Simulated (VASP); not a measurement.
**KMnAs: input slips in a magnetic run and what they do**

Some runs on the magnet KMnAs get a fault in the input on purpose. Which of them show, and how? The starting structure is a computed structure from the Materials Project. The reference starts from ferromagnetic moments.

Method: Kohn-Sham DFT with plane waves and PAW; PBEsol, in VASP 6.6.1.

## 1. The structure

Symmetry: P4/nmm, No. 129, tetragonal system. The conventional cell has a = 4.372 Å, b = 4.372 Å, c = 7.975 Å, α = 90.00°, β = 90.00°, γ = 90.00°. Nearest to As lie 4 Mn at 2.58 Å and 6 K at 3.40 to 4.13 Å and 4 As at 4.12 Å. Nearest to Mn lie 4 As at 2.58 Å and 4 Mn at 3.09 Å and 4 K at 3.53 Å. K has 6 As at 3.40 to 4.13 Å and 4 Mn at 3.53 Å and 4 K at 3.94 Å nearest. Farther neighbours are not listed.

## 2. Reference run

Input file INCAR:

```
SYSTEM = KMnAs
PREC = Accurate
ENCUT = 400
EDIFF = 1E-07
NELM = 200
ISMEAR = 1
SIGMA = 0.15
LREAL = .FALSE.
ALGO = Normal
GGA = PS
NBANDS = 42
ISPIN = 2
MAGMOM = 0 0 4.8 4.8 0 0
LASPH = .TRUE.
LMAXMIX = 4
LORBIT = 11
LWAVE = .FALSE.
LCHARG = .FALSE.
KPAR = 8
```

Input file POSCAR:

```
KMnAs
1.0
    4.3718670000      0.0000000000      0.0000000000
    0.0000000000      4.3718670000      0.0000000000
    0.0000000000      0.0000000000      7.9746310000
As Mn K
2 2 2
Direct
    0.0000000000      0.5000000000      0.8292650000
    0.5000000000      0.0000000000      0.1707350000
    0.0000000000      0.0000000000      0.0000000000
    0.5000000000      0.5000000000      0.0000000000
    0.0000000000      0.5000000000      0.3471420000
    0.5000000000      0.0000000000      0.6528580000
```

Input file KPOINTS:

```
Automatic mesh
0
Gamma
8 8 4
0 0 0
```

PAW data sets: As, Mn_pv and K_sv (PBE family, release 64).

Launch:

```
$ mpirun -np 8 vasp_std
```

The program printed:

```text
[banner, memory and clock lines left out]
running    8 mpi-ranks, on    1 nodes
 distrk:  each k-point on    1 cores,    8 groups
 distr:  one band on    1 cores,    1 groups

 POSCAR found type information on POSCAR AsMnK
 POSCAR found :  3 types and       6 ions
|                                                                             |
|           W    W    AA    RRRRR   N    N  II  N    N   GGGG   !!!           |
|           W    W   A  A   R    R  NN   N  II  NN   N  G    G  !!!           |
|           W    W  A    A  R    R  N N  N  II  N N  N  G       !!!           |
|           W WW W  AAAAAA  RRRRR   N  N N  II  N  N N  G  GGG   !            |
|           WW  WW  A    A  R   R   N   NN  II  N   NN  G    G                |
|           W    W  A    A  R    R  N    N  II  N    N   GGGG   !!!           |
|                                                                             |
|     For optimal performance we recommend to set                             |
|       NCORE = 2 up to number-of-cores-per-socket                            |
|     NCORE specifies how many cores store one orbital (NPAR=cpu/NCORE).      |
|     This setting can greatly improve the performance of VASP for DFT.       |
|     The default, NCORE=1 might be grossly inefficient on modern             |
|     multi-core architectures or massively parallel machines. Do your        |
|     Unfortunately you need to use the default for GW and RPA                |
|     calculations (for HF NCORE is supported but not extensively tested      |
|     yet).                                                                   |
|                                                                             |

|                                                                             |
|               ----> ADVICE to this user running VASP <----                  |
|                                                                             |
|     You enforced a specific xc type in the INCAR file but a different       |
|     [... a line on the potential file left out ...]
|     I HOPE YOU KNOW WHAT YOU ARE DOING!                                     |
|                                                                             |

 LDA part: xc-table for (Slater+PW92), standard interpolation
 POSCAR, INCAR and KPOINTS ok, starting setup
 FFT: planning ... GRIDC
 FFT: planning ... GRID_SOFT
 FFT: planning ... GRID
 WAVECAR not read
 entering main loop
       N       E                     dE             d eps       ncg     rms          rms(c)
DAV:   1     0.428236031051E+03    0.42824E+03   -0.23856E+04  8424   0.102E+03
DAV:   2    -0.528394355978E+01   -0.43352E+03   -0.41417E+03  7878   0.333E+02
DAV:   3    -0.347295402896E+02   -0.29446E+02   -0.29026E+02 10788   0.864E+01
DAV:   4    -0.356771034655E+02   -0.94756E+00   -0.93743E+00 10624   0.117E+01
DAV:   5    -0.357109908095E+02   -0.33887E-01   -0.33877E-01 10920   0.178E+00    0.163E+01
DAV:   6    -0.344147952371E+02    0.12962E+01   -0.17870E+01  8522   0.326E+01    0.158E+01
DAV:   7    -0.328746348892E+02    0.15402E+01   -0.80907E+00  8804   0.233E+01    0.690E+00
DAV:   8    -0.329227724286E+02   -0.48138E-01   -0.72774E-01  9196   0.430E+00    0.387E+00
DAV:   9    -0.328976930857E+02    0.25079E-01   -0.39426E-01  9118   0.329E+00    0.180E+00
DAV:  10    -0.329032613690E+02   -0.55683E-02   -0.73834E-02 10540   0.155E+00    0.712E-01
DAV:  11    -0.329048486963E+02   -0.15873E-02   -0.33818E-02  8974   0.913E-01    0.324E-01
DAV:  12    -0.329049738304E+02   -0.12513E-03   -0.43224E-03  9332   0.399E-01    0.114E-01
DAV:  13    -0.329049860221E+02   -0.12192E-04   -0.42433E-04  9826   0.914E-02    0.667E-02
DAV:  14    -0.329050432552E+02   -0.57233E-04   -0.11121E-04  9726   0.466E-02    0.184E-02
DAV:  15    -0.329050453827E+02   -0.21274E-05   -0.67336E-06  9298   0.154E-02    0.652E-03
DAV:  16    -0.329050467808E+02   -0.13981E-05   -0.89584E-07  8308   0.529E-03    0.381E-03
DAV:  17    -0.329050471807E+02   -0.39983E-06   -0.10325E-06  7652   0.430E-03    0.130E-03
DAV:  18    -0.329050472284E+02   -0.47698E-07   -0.10879E-07  7018   0.174E-03
   1 F= -.32905047E+02 E0= -.32905423E+02  d E =0.112695E-02  mag=     8.1082
```

It took 67 s on 8 MPI ranks of Intel Xeon Platinum 8375C at 2.90GHz (Ice Lake), shared host; peak memory 3.5 GiB; 8.7 min of CPU time.

Lines that name or quote the potential files are left out of all logs, and their timing lines are given in words.

OUTCAR, selected parts (step 2):

```text
ion  position               nearest neighbor table
   1  0.000  0.500  0.829-   3 2.58   4 2.58   3 2.58   4 2.58
   2  0.500  0.000  0.171-   3 2.58   4 2.58   4 2.58   3 2.58
   3  0.000  0.000  0.000-   1 2.58   2 2.58   1 2.58   2 2.58   4 3.09   4 3.09   4 3.09   4 3.09

  LATTYP: Found a simple tetragonal cell.
 ALAT       =     4.3718670000
 C/A-ratio  =     1.8240790491

 Subroutine GETGRP returns: Found 16 space group operations
 (whereof  8 operations were pure point group operations)

The static configuration has the point symmetry D_2d.
 The point group associated with its full space group is D_4h.

 Found     45 irreducible k-points:

   k-points           NKPTS =     45   k-points in BZ     NKDIM =     45   number of bands    NBANDS=     42

   dimension x,y,z NGX =    30 NGY =   30 NGZ =   54
   dimension x,y,z NGXF=    60 NGYF=   60 NGZF=  108

   ENCUT  =  400.0 eV  29.40 Ry    5.42 a.u.   7.13  7.13 13.00*2*pi/ulx,y,z

   NELECT =      54.0000    total number of electrons

 k-points in reciprocal lattice and weights: Automatic mesh
   0.00000000  0.00000000  0.00000000       0.004
   0.12500000  0.00000000  0.00000000       0.016
   0.25000000  0.00000000  0.00000000       0.016
   0.37500000  0.00000000  0.00000000       0.016
   0.50000000  0.00000000  0.00000000       0.008
   0.12500000  0.12500000  0.00000000       0.016
   0.25000000  0.12500000  0.00000000       0.031
   0.37500000  0.12500000  0.00000000       0.031
   0.50000000  0.12500000  0.00000000       0.016
[...]
0.50000000  0.37500000  0.50000000       0.016
   0.50000000  0.50000000  0.50000000       0.004

 average (electrostatic) potential at core
       1 -50.7143       2 -50.7143       3 -71.2003       4 -71.2003       5 -34.8746
       6 -34.8746

 E-fermi :   3.2994

 spin component 1
 k-point     1 :       0.0000    0.0000    0.0000
  band No.  band energies     occupation
    ...
     25       1.3653      1.00000
     26       1.4502      1.00000
     27       1.8918      1.00000
     28       1.8918      1.00000
     29       2.0396      1.00000
     30       3.5190     -0.02923
     31       3.5878     -0.01018
     32       4.4175     -0.00000
     33       4.4175     -0.00000
     34       5.0706     -0.00000
    ...

 k-point     2 :       0.1250    0.0000    0.0000
  band No.  band energies     occupation
    ...
     26       1.3909      1.00000
     27       1.5593      1.00000
     28       1.6261      1.00000
     29       2.3609      1.00000
     30       3.2297      0.84993
     31       3.6099     -0.00634
     32       4.3489     -0.00000
     33       4.5049     -0.00000
     34       5.3259     -0.00000
     35       6.0169     -0.00000
    ...

 k-point     3 :       0.2500    0.0000    0.0000
  band No.  band energies     occupation
    ...
     26       1.2175      1.00000
     27       1.3291      1.00000
     28       1.3405      1.00000
     29       2.7646      1.00000
     30       2.7807      1.00001
     31       3.5477     -0.02053
     32       4.1628     -0.00000
     33       4.9243     -0.00000
     34       5.6911     -0.00000
     35       5.8108     -0.00000
    ...

 k-point     4 :       0.3750    0.0000    0.0000
  band No.  band energies     occupation
    ...
     27       1.0683      1.00000
     28       1.2176      1.00000
     29       2.5851      1.00000
     30       3.1982      0.95070
     31       3.1990      0.94871
     32       3.8973     -0.00000
     33       5.5638     -0.00000
     34       5.6411     -0.00000
     35       6.1392     -0.00000
     36       6.2153     -0.00000
    ...

 k-point     5 :       0.5000    0.0000    0.0000
  band No.  band energies     occupation
    ...
     26       0.8008      1.00000
     27       1.0642      1.00000
     28       1.0642      1.00000
     29       2.7735      1.00000
     30       2.7735      1.00000
     31       3.5748     -0.01309
     32       3.5748     -0.01309
     33       5.8041     -0.00000
     34       5.8041     -0.00000
     35       6.2670     -0.00000
    ...

 k-point     6 :       0.1250    0.1250    0.0000
  band No.  band energies     occupation
    ...
     26       1.3518      1.00000
     27       1.3644      1.00000
     28       1.5955      1.00000
     29       2.2888      1.00000
     30       3.1683      1.00670
     31       3.5960     -0.00860
     32       3.7919     -0.00002
     33       4.8951     -0.00000
     34       5.6139     -0.00000
     35       6.3477      0.00000
    ...

  Total       -2.6862675     -2.6862675     -2.0231672      0.0000000      0.0000000      0.0000000
  in kB      -28.2367927    -28.2367927    -21.2665915      0.0000000      0.0000000      0.0000000
  external PRESSURE =     -25.9133923 kB  Pullay stress =       0.0000000 kB

  energy-cutoff  :      400.00
  volume of cell :      152.42
      direct lattice vectors                 reciprocal lattice vectors
     4.371867000  0.000000000  0.000000000     0.228735229  0.000000000  0.000000000
     0.000000000  4.371867000  0.000000000     0.000000000  0.228735229  0.000000000
     0.000000000  0.000000000  7.974631000     0.000000000  0.000000000  0.125397652

 POSITION                                       TOTAL-FORCE (eV/Angst)
 -----------------------------------------------------------------------------------
      0.00000      2.18593      6.61308         0.000000      0.000000      0.345003
      2.18593      0.00000      1.36155         0.000000      0.000000     -0.345003
      0.00000      0.00000      0.00000         0.000000     -0.000000      0.000000
      2.18593      2.18593      0.00000        -0.000000      0.000000      0.000000
      0.00000      2.18593      2.76833         0.000000      0.000000     -0.113765
      2.18593      0.00000      5.20630         0.000000      0.000000      0.113765
 -----------------------------------------------------------------------------------
    total drift:                                0.000000      0.000000     -0.000000

  FREE ENERGIE OF THE ION-ELECTRON SYSTEM (eV)
  ---------------------------------------------------
  free  energy   TOTEN  =       -32.9050472284 eV

  energy  without entropy=      -32.9061741830  energy(sigma->0) =      -32.90542288

 total charge
# of ion       s       p       d       tot
------------------------------------------
    1        1.212   1.548   0.029   2.790
    2        1.212   1.548   0.029   2.790
    3        0.277   6.215   4.988  11.480
    4        0.277   6.215   4.988  11.480
    5        1.969   5.557   0.039   7.565
    6        1.969   5.557   0.039   7.565
--------------------------------------------------
tot          6.916  26.642  10.111  43.668

 magnetization (x)
# of ion       s       p       d       tot
------------------------------------------
    1        0.005  -0.069   0.010  -0.054
    2        0.005  -0.069   0.010  -0.054
    3        0.037   0.039   3.606   3.682
    4        0.037   0.039   3.606   3.682
    5        0.004   0.006   0.009   0.019
    6        0.004   0.006   0.009   0.019
--------------------------------------------------
tot          0.093  -0.049   7.248   7.292

[... 6 further parts left out ...]
```

The PAW data sets were made with PBE, which is usual practice but a small mismatch for other functionals. At this level the cell is under a tension of 2.6 GPa, so at these settings it is away from equilibrium.

Reference: the moments inside the Mn spheres have a mean size of 3.68 μB, and the cell carries 8.11 μB, with no gap.

## 3. Run with too few electronic steps

A slip made on purpose: too few electronic steps. Against step 2 the input has NELM = 5.

INCAR: that of step 2 with these lines changed.

```diff
@@ -4,3 +4,3 @@
 EDIFF = 1E-07
-NELM = 200
+NELM = 5
 ISMEAR = 1
```

POSCAR is that of step 2.

KPOINTS is that of step 2.

Launch:

```
$ mpirun -np 8 vasp_std
```

The program printed:

```text
[banner, memory and clock lines left out]
running    8 mpi-ranks, on    1 nodes
[...]
[... a notice as in an earlier step ...]

 [... a notice as in an earlier step ...]

 LDA part: xc-table for (Slater+PW92), standard interpolation
 POSCAR, INCAR and KPOINTS ok, starting setup
[...]
entering main loop
       N       E                     dE             d eps       ncg     rms          rms(c)
[... 4 cycles as in an earlier step ...]
DAV:   5    -0.357109908095E+02   -0.33887E-01   -0.33877E-01 10920   0.178E+00
|                                                                             |
|           W    W    AA    RRRRR   N    N  II  N    N   GGGG   !!!           |
|           W    W   A  A   R    R  NN   N  II  NN   N  G    G  !!!           |
|           W    W  A    A  R    R  N N  N  II  N N  N  G       !!!           |
|           W WW W  AAAAAA  RRRRR   N  N N  II  N  N N  G  GGG   !            |
|           WW  WW  A    A  R   R   N   NN  II  N   NN  G    G                |
|           W    W  A    A  R    R  N    N  II  N    N   GGGG   !!!           |
|                                                                             |
|     The electronic self-consistency was not achieved in the given           |
|     number of steps (NELM). The forces and other quantities evaluated       |
|     might not be reliable so examine the results carefully. If you find     |
|     spurious results, we suggest increasing NELM, if you were close to      |
|     convergence or switching to a different ALGO or adjusting the           |
|     density mixing parameters otherwise.                                    |
|                                                                             |

   1 F= -.35710991E+02 E0= -.35710086E+02  d E =-.271480E-02  mag=     9.2668
```

Elapsed: 20 s, on 8 MPI ranks; peak memory 3.4 GiB.

OUTCAR, selected parts (step 3):

```text
  Total      -92.8504753    -92.8504753    -93.9783869      0.0000000      0.0000000      0.0000000
  in kB     -976.0009354   -976.0009354   -987.8570172      0.0000000      0.0000000      0.0000000
  external PRESSURE =    -979.9529627 kB  Pullay stress =       0.0000000 kB

 POSITION                                       TOTAL-FORCE (eV/Angst)
 -----------------------------------------------------------------------------------
      0.00000      2.18593      6.61308         0.000000     -0.000000     -0.481211
      2.18593      0.00000      1.36155         0.000000      0.000000      0.481211
      0.00000      0.00000      0.00000         0.000000      0.000000      0.000000
      2.18593      2.18593      0.00000         0.000000     -0.000000      0.000000
      0.00000      2.18593      2.76833         0.000000      0.000000     -0.023015
      2.18593      0.00000      5.20630         0.000000     -0.000000      0.023015
 -----------------------------------------------------------------------------------
    total drift:                                0.000000      0.000000     -0.000000

  FREE ENERGIE OF THE ION-ELECTRON SYSTEM (eV)
  ---------------------------------------------------
  free  energy   TOTEN  =       -35.7109908095 eV

  energy  without entropy=      -35.7082760050  energy(sigma->0) =      -35.71008587

 magnetization (x)
# of ion       s       p       d       tot
------------------------------------------
    1        0.003  -0.026   0.026   0.003
    2        0.003  -0.026   0.026   0.003
    3        0.037   0.046   3.762   3.844
    4        0.037   0.046   3.762   3.844
    5        0.002   0.009   0.011   0.022
    6        0.002   0.009   0.011   0.022
--------------------------------------------------
tot          0.085   0.056   7.598   7.739

[... 2 parts as in an earlier step ...]

[... 1 further part left out ...]
[key lines of the parts left out:]
E-fermi :   4.0021
```

The electronic loop didn't reach EDIFF within its 5 cycles (NELM).

## 4. Run with spin polarisation switched off

A slip made on purpose: spin polarisation switched off. Against step 2 the input has no ISPIN and no MAGMOM (also changed: NELM, NBANDS and LMAXMIX).

Input file INCAR:

```
SYSTEM = KMnAs
PREC = Accurate
ENCUT = 400
EDIFF = 1E-07
NELM = 60
ISMEAR = 1
SIGMA = 0.15
LREAL = .FALSE.
ALGO = Normal
GGA = PS
NBANDS = 33
LASPH = .TRUE.
LORBIT = 11
LWAVE = .FALSE.
LCHARG = .FALSE.
KPAR = 8
```

POSCAR is that of step 3.

KPOINTS is that of step 3.

Launch:

```
$ mpirun -np 8 vasp_std
```

The program printed:

```text
[... set-up lines as in an earlier step ...]
 entering main loop
       N       E                     dE             d eps       ncg     rms          rms(c)
DAV:   1     0.433015469256E+03    0.43302E+03   -0.24939E+04  3466   0.130E+03
DAV:   2     0.187443037643E+01   -0.43114E+03   -0.42223E+03  3148   0.395E+02
DAV:   3    -0.342088853727E+02   -0.36083E+02   -0.35519E+02  4565   0.107E+02
DAV:   4    -0.354684847082E+02   -0.12596E+01   -0.12491E+01  3755   0.157E+01
[...]
DAV:  16    -0.311681658437E+02   -0.15005E-05   -0.11548E-05  3649   0.140E-02    0.477E-03
DAV:  17    -0.311681654840E+02    0.35969E-06   -0.16490E-06  3168   0.510E-03    0.166E-03
DAV:  18    -0.311681654075E+02    0.76512E-07   -0.95729E-08  1941   0.158E-03
   1 F= -.31168165E+02 E0= -.31163997E+02  d E =-.125053E-01
```

The job ended after 29 s (8 MPI ranks; peak memory 2.6 GiB).

From OUTCAR (step 4):

```text
  Total      -11.8682392    -11.8682392     -7.5688886      0.0000000     -0.0000000      0.0000000
  in kB     -124.7534011   -124.7534011    -79.5606302      0.0000000     -0.0000000      0.0000000
  external PRESSURE =    -109.6891441 kB  Pullay stress =       0.0000000 kB

 POSITION                                       TOTAL-FORCE (eV/Angst)
 -----------------------------------------------------------------------------------
      0.00000      2.18593      6.61308         0.000000     -0.000000      1.772279
      2.18593      0.00000      1.36155        -0.000000      0.000000     -1.772279
      0.00000      0.00000      0.00000         0.000000      0.000000     -0.000000
      2.18593      2.18593      0.00000         0.000000     -0.000000     -0.000000
      0.00000      2.18593      2.76833         0.000000      0.000000     -0.339520
      2.18593      0.00000      5.20630        -0.000000     -0.000000      0.339520
 -----------------------------------------------------------------------------------
    total drift:                                0.000000      0.000000      0.000000

  FREE ENERGIE OF THE ION-ELECTRON SYSTEM (eV)
  ---------------------------------------------------
  free  energy   TOTEN  =       -31.1681654075 eV

  energy  without entropy=      -31.1556600768  energy(sigma->0) =      -31.16399696

[... 1 part as in an earlier step ...]

[... 2 further parts left out ...]
[key lines of the parts left out:]
E-fermi :   3.0851
```

Without spin polarisation there are no moments by construction; the energy lies +290.2 meV an atom from the reference.

(Continued in part 2 of 2.)

[Lines on the potential files, build, host, timing and source positions are cut from VASP's logs without a mark.]

[Logs are printed without paths, hosts, clocks, repeated set-up lines and the standing remarks that a program may print on its own settings, such as how far it seeks lower states.]

[Hosts, paths, dates, database ids (printed as entryN), source tags and the programs' standing remarks are cut or masked in the printed files.]
